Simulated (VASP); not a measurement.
# ScCu (P4mm) in VASP: further runs, part 2 of 3

VASP 6.6.1. Earlier steps stand in the parts before.

## 3. Single point, PBEsol (all Sc atoms moved +0.037 Å, as atom 1 along Cartesian [0 0 1])

Contents of INCAR:

```
SYSTEM = ScCu
  ALGO = Fast
  EDIFF = 1E-6
  ENCUT = 520
  GGA = PS
  ISIF = 2
  ISMEAR = 0
  LASPH = .True.
  LCHARG = .False.
  LREAL = .False.
  LWAVE = .False.
  NBANDS = 18
  NELM = 60
  PREC = Accurate
  SIGMA = 0.15
```

Contents of KPOINTS:

```
k-points
0
Gamma
  14 14 14
  0 0 0
```

Contents of POSCAR:

```
ScCu
1.0
    3.2560000000      0.0000000000      0.0000000000
    0.0000000000      3.2560000000      0.0000000000
    0.0000000000      0.0000000000      3.2560000000
Sc Cu
1 1
Direct
    0.5000000000      0.5000000000      0.5115171990
    0.0000000000      0.0000000000      0.0000000000
```

Potentials or basis: VASP PAW PBE potentials, release 64 (Sc_sv, Cu).

The run is started by

```sh
> cat potpaw_PBE.64/Sc_sv/POTCAR potpaw_PBE.64/Cu/POTCAR > POTCAR
> mpirun -np 1 vasp_std > vasp.out
```

OUTCAR:

```text
SYSTEM = ScCu
   EDIFF = 1E-6
   ENCUT = 520
   GGA = PS
   ISIF = 2
   ISMEAR = 0
   LASPH = .True.
   LREAL = .False.
   NELM = 60
   PREC = Accurate

 ion  position               nearest neighbor table
   1  0.500  0.500  0.512-   2 2.80   2 2.80   2 2.80   2 2.80   2 2.84   2 2.84   2 2.84   2 2.84

   2  0.000  0.000  0.000-   1 2.80   1 2.80   1 2.80   1 2.80   1 2.84   1 2.84   1 2.84   1 2.84

  LATTYP: Found a simple cubic cell.
 ALAT       =     3.2560000000

  Lattice vectors:

 A1 = (   3.2560000000,   0.0000000000,   0.0000000000)
 A2 = (   0.0000000000,   3.2560000000,   0.0000000000)
 A3 = (   0.0000000000,   0.0000000000,   3.2560000000)

Analysis of symmetry for initial positions (statically):
=====================================================================
 Subroutine PRICEL returns:
 Original cell was already a primitive cell.

 Routine SETGRP: Setting up the symmetry group for a
 simple cubic supercell.

 Subroutine GETGRP returns: Found  8 space group operations
 (whereof  8 operations were pure point group operations)
 out of a pool of 48 trial point group operations.

The static configuration has the point symmetry C_4v.

Analysis of symmetry for dynamics (positions and initial velocities):
=====================================================================
 Subroutine PRICEL returns:
 Original cell was already a primitive cell.

 Routine SETGRP: Setting up the symmetry group for a
 simple cubic supercell.

 Subroutine GETGRP returns: Found  8 space group operations
 (whereof  8 operations were pure point group operations)
 out of a pool of 48 trial point group operations.

The dynamic configuration has the point symmetry C_4v.

 Subroutine INISYM returns: Found  8 space group operations
 (whereof  8 operations are pure point group operations),
 and found     1 'primitive' translations

----------------------------------------------------------------------------------------

                                     Primitive cell

  volume of cell :      34.5186

  direct lattice vectors                    reciprocal lattice vectors
     3.256000000  0.000000000  0.000000000     0.307125307  0.000000000  0.000000000
     0.000000000  3.256000000  0.000000000     0.000000000  0.307125307  0.000000000
     0.000000000  0.000000000  3.256000000     0.000000000  0.000000000  0.307125307

  length of vectors
     3.256000000  3.256000000  3.256000000     0.307125307  0.307125307  0.307125307

  position of ions in fractional coordinates (direct lattice)
     0.500000000  0.500000000  0.511517199
     0.000000000  0.000000000  0.000000000

  ion indices of the primitive-cell ions
   primitive index   ion index
                 1           1
                 2           2

----------------------------------------------------------------------------------------

 KPOINTS: k-points

Automatic generation of k-mesh.
 Grid dimensions read from file:
 generate k-points for:   14   14   14

 Generating k-lattice:

  Cartesian coordinates                     Fractional coordinates (reciprocal lattice)
     0.021937522  0.000000000  0.000000000     0.071428571  0.000000000  0.000000000
     0.000000000  0.021937522  0.000000000     0.000000000  0.071428571  0.000000000
     0.000000000  0.000000000  0.021937522     0.000000000  0.000000000  0.071428571

  Length of vectors
     0.021937522  0.021937522  0.021937522

  Shift w.r.t. Gamma in fractional coordinates (k-lattice)
     0.000000000  0.000000000  0.000000000

 Subroutine IBZKPT returns following result:
 ===========================================

 Found    288 irreducible k-points:

 Following reciprocal coordinates:
            Coordinates               Weight
  0.000000  0.000000  0.000000      1.000000
  0.071429  0.000000  0.000000      4.000000
  0.000000  0.000000  0.071429      2.000000
  0.142857  0.000000  0.000000      4.000000
  0.000000  0.000000  0.142857      2.000000
  0.214286  0.000000  0.000000      4.000000
[... 16 lines left out ...]
  0.071429  0.000000  0.214286      8.000000
  0.285714  0.071429  0.000000      8.000000
 [... further k-points ...]
   k-points           NKPTS =    288   k-points in BZ     NKDIM =    288   number of bands    NBANDS=     18
   number of dos      NEDOS =    301   number of ions     NIONS =      2
   total plane-waves  NPLWV =  13824
   dimension x,y,z NGX =    24 NGY =   24 NGZ =   24
   dimension x,y,z NGXF=    48 NGYF=   48 NGZF=   48
   ions per type =               1   1
   NGX,Y,Z   is equivalent  to a cutoff of  12.25, 12.25, 12.25 a.u.
   NGXF,Y,Z  is equivalent  to a cutoff of  24.51, 24.51, 24.51 a.u.
 SYSTEM =  ScCu
   PREC   = accura    normal or accurate (medium, high low for compatibility)
   ISTART =      0    job   : 0-new  1-cont  2-samecut
   ICHARG =      2    charge: 1-file 2-atom 10-const
   ISPIN  =      1    spin polarized calculation?
   LNONCOLLINEAR =      F non collinear calculations
   LSORBIT =      F    spin-orbit coupling
   LASPH  =      T    aspherical Exc in radial PAW
   ENCUT  =  520.0 eV  38.22 Ry    6.18 a.u.   6.05  6.05  6.05*2*pi/ulx,y,z
   NELM   =     60;   NELMIN=  2; NELMDL= -5     # of ELM steps
   EDIFF  = 0.1E-05   stopping-criterion for ELM
   LREAL  =      F    real-space projection
[... 7 lines left out ...]
   TEBEG  =    0.0;   TEEND  =   0.0 temperature during run
   PSTRESS=    0.0 pullay stress
   NELECT =      22.0000    total number of electrons
   NUPDOWN=      -1.0000    fix difference up-down
   EMIN   =  10.00;   EMAX   =-10.00  energy-range for DOS
   EFERMI =   0.00;   METHOD = LEGACY
   ISMEAR =     0;   SIGMA  =   0.15  broadening in eV -4-tet -1-fermi 0-gaus
   EFERMI_NEDOS =   21; number of points for ismear=-14 and -15
   IALGO  =     68    algorithm
   IMIX   =      4    mixing-type and parameters
     AMIX     =   0.40;   BMIX     =  1.00
     AMIX_MAG =   1.60;   BMIX_MAG =  1.00
  volume/ion in A,a.u.               =      17.26       116.47
  Fermi-wavevector in a.u.,A,eV,Ry     =   1.408850  2.662340 27.005625  1.984857
  Thomas-Fermi vector in A             =   2.530966
   LORBIT       =      0    0 simple, 1 ext, 2 COOP (PROOUT), +10 PAW based schemes
   GGA     = PS    functional components
   LHFCALC =     F    Hartree Fock is set to
   AEXX    =    0.0000 exact exchange contribution
   IVDW    =     0    specifies the selected vdW correction
   LEPSILON=     F    determine dielectric tensor
   LRPA    =     F    only Hartree local field effects (RPA)
 non-spin polarized calculation
 RMM-DIIS sequential band-by-band and
 Gauss-broadening in eV      SIGMA  =   0.15
  energy-cutoff  :      520.00
  volume of cell :       34.52
 maximum number of plane-waves:       952
   NGX = 13   NGY = 13   NGZ = 13

 number of electron      21.9999975 magnetization

 Free energy of the ion-electron system (eV)
  ---------------------------------------------------
  ext. energy  EPLUGINS =         0.00000000
  ---------------------------------------------------
  free energy    TOTEN  =       -11.43013612 eV

  energy without entropy =      -11.41535800  energy(sigma->0) =      -11.42274706

 E-fermi :   5.3532     XC(G=0): -11.2586

 val. band max:        5.3500963454   @ k =   0.2857   0.1429   0.1429
 cond. band min:       5.3582661301   @ k =   0.2857   0.2143   0.0714
 fundamental gap:      0.0081697848
 Fermi energy:         5.3531773054

 k-point     1 :       0.0000    0.0000    0.0000
  band No.  band energies     occupation
      1     -44.1119      2.00000
      2     -22.7184      2.00000
      3     -22.7183      2.00000
      4     -22.7183      2.00000
      5      -1.7185      2.00000
      6       1.5414      2.00000
[... 10 lines left out ...]
     17      12.1415      0.00000
     18      12.1496      0.00000

 k-point     2 :       0.0714    0.0000    0.0000
  band No.  band energies     occupation
      1     -44.1108      2.00000
      2     -22.7303      2.00000
      3     -22.7174      2.00000
      4     -22.7173      2.00000
      5      -1.6349      2.00000
      6       1.5614      2.00000
[... 10 lines left out ...]
     17      12.3646      0.00000
     18      12.3723      0.00000
[... 442 lines left out ...]
 k-point    24 :       0.2857    0.0714    0.0000
  band No.  band energies     occupation
      1     -44.0974      2.00000
      2     -22.8624      2.00000
      3     -22.7177      2.00000
      4     -22.7054      2.00000
      5      -0.3886      2.00000
      6       1.7913      2.00000
[... 10 lines left out ...]
     17      14.0888      0.00000
     18      14.8010      0.00000

 [... further k-points ...]

------------------------ aborting loop because EDIFF is reached ----------------------------------------

  FORCE on cell =-STRESS in cart. coord.  units (eV):
  Direction    XX          YY          ZZ          XY          YZ          ZX
  --------------------------------------------------------------------------------------
  -------------------------------------------------------------------------------------
  Total       -0.7522495     -0.7522495     -0.7552520      0.0000000      0.0000000      0.0000000
  in kB      -34.9155832    -34.9155832    -35.0549458      0.0000000      0.0000000      0.0000000
  external PRESSURE =     -34.9620374 kB  Pullay stress =       0.0000000 kB

 VOLUME and BASIS-vectors are now :
 -----------------------------------------------------------------------------
  energy-cutoff  :      520.00
  volume of cell :       34.52
      direct lattice vectors                 reciprocal lattice vectors
     3.256000000  0.000000000  0.000000000     0.307125307  0.000000000  0.000000000
     0.000000000  3.256000000  0.000000000     0.000000000  0.307125307  0.000000000
     0.000000000  0.000000000  3.256000000     0.000000000  0.000000000  0.307125307

 POSITION                                       TOTAL-FORCE (eV/Angst)
 -----------------------------------------------------------------------------------
      1.62800      1.62800      1.66550         0.000000      0.000000     -0.116361
      0.00000      0.00000      0.00000        -0.000000     -0.000000      0.116361
 -----------------------------------------------------------------------------------
    total drift:                                0.000000     -0.000000      0.000273

  FREE ENERGIE OF THE ION-ELECTRON SYSTEM (eV)
  ---------------------------------------------------
  free  energy   TOTEN  =       -11.4301361164 eV

  energy  without entropy=      -11.4153579991  energy(sigma->0) =      -11.42274706
```

OSZICAR:

```text
N       E                     dE             d eps       ncg     rms          rms(c)
DAV:   1     0.209054520815E+03    0.20905E+03   -0.11207E+04 10720   0.165E+03
DAV:   2    -0.500028262842E+01   -0.21405E+03   -0.20892E+03 10384   0.400E+02
DAV:   3    -0.135513568610E+02   -0.85511E+01   -0.83809E+01 13600   0.111E+02
DAV:   4    -0.136927559202E+02   -0.14140E+00   -0.14099E+00 14788   0.136E+01
DAV:   5    -0.136943450563E+02   -0.15891E-02   -0.15887E-02 14270   0.120E+00    0.127E+01
RMM:   6    -0.132994188985E+02    0.39493E+00   -0.18829E+01 11557   0.612E+01    0.829E+00
RMM:   7    -0.114483251055E+02    0.18511E+01   -0.55585E+00 12167   0.359E+01    0.183E+00
RMM:   8    -0.114435765093E+02    0.47486E-02   -0.64081E-01 12856   0.787E+00    0.132E+00
RMM:   9    -0.114611411947E+02   -0.17565E-01   -0.20075E-01 11136   0.598E+00    0.137E+00
RMM:  10    -0.114328930224E+02    0.28248E-01   -0.51729E-02 12691   0.318E+00    0.507E-01
RMM:  11    -0.114305050376E+02    0.23880E-02   -0.15419E-02 12980   0.102E+00    0.198E-01
RMM:  12    -0.114301171180E+02    0.38792E-03   -0.15951E-03 13497   0.561E-01    0.656E-02
RMM:  13    -0.114301255449E+02   -0.84269E-05   -0.56122E-04 14287   0.205E-01    0.115E-02
RMM:  14    -0.114301365864E+02   -0.11042E-04   -0.11800E-04 13440   0.892E-02    0.440E-03
RMM:  15    -0.114301385548E+02   -0.19684E-05   -0.20427E-05 11414   0.646E-02    0.137E-02
RMM:  16    -0.114301359206E+02    0.26342E-05   -0.99620E-06 11040   0.465E-02    0.182E-03
RMM:  17    -0.114301361164E+02   -0.19580E-06   -0.25073E-06  8848   0.153E-02
   1 F= -.11430136E+02 E0= -.11422747E+02  d E =-.147781E-01
```

Wall time 46 s (1 thread of Intel Xeon 6975P-C (Granite Rapids), shared host); peak memory 0.28 GiB.

Results:

```
Free energy            : -11.4301 eV
Pressure               : -3.5 GPa
Largest force          : 0.116 eV/Å
Band gap on the k mesh : zero (bands 11 and 12 overlap by 1.94 eV)
```

Forces in eV/Å, atoms in the order of the input:
```
Sc   0.000  0.000 -0.116
Cu   0.000  0.000  0.116
```

Levels at points of the mesh, in eV from the Fermi level:
```csv
k point,band 7,band 8,band 9,band 10,band 11,band 12,band 13,band 14,band 15,band 16
"(0.00, 0.00, 0.00)",-3.81,-2.97,-2.97,-2.97,0.52,0.53,3.19,3.19,3.19,6.79
"(0.50, 0.00, 0.00)",-3.28,-3.08,-3.08,-2.87,-2.07,0.31,1.42,1.42,3.10,4.25
"(0.00, 0.00, 0.50)",-3.28,-3.08,-3.08,-2.87,-2.07,0.31,1.42,1.42,3.10,4.25
"(0.50, 0.50, 0.00)",-3.29,-3.29,-2.64,-1.79,0.16,0.16,0.89,2.53,2.53,3.85
"(0.00, 0.50, 0.50)",-3.29,-3.29,-2.63,-1.78,0.16,0.16,0.90,2.53,2.53,3.85
"(0.50, 0.50, 0.50)",-3.43,-2.62,-2.62,-1.42,-1.42,-1.42,3.15,3.91,3.91,6.22
```

Caveat: the cell differs from its parent crystal (all Sc atoms moved +0.037 Å, as atom 1 along Cartesian [0 0 1]); the cell stands under tension; the PAW data sets were made with another functional, which shifts forces and pressure a little.

[end of part 2 of 3]
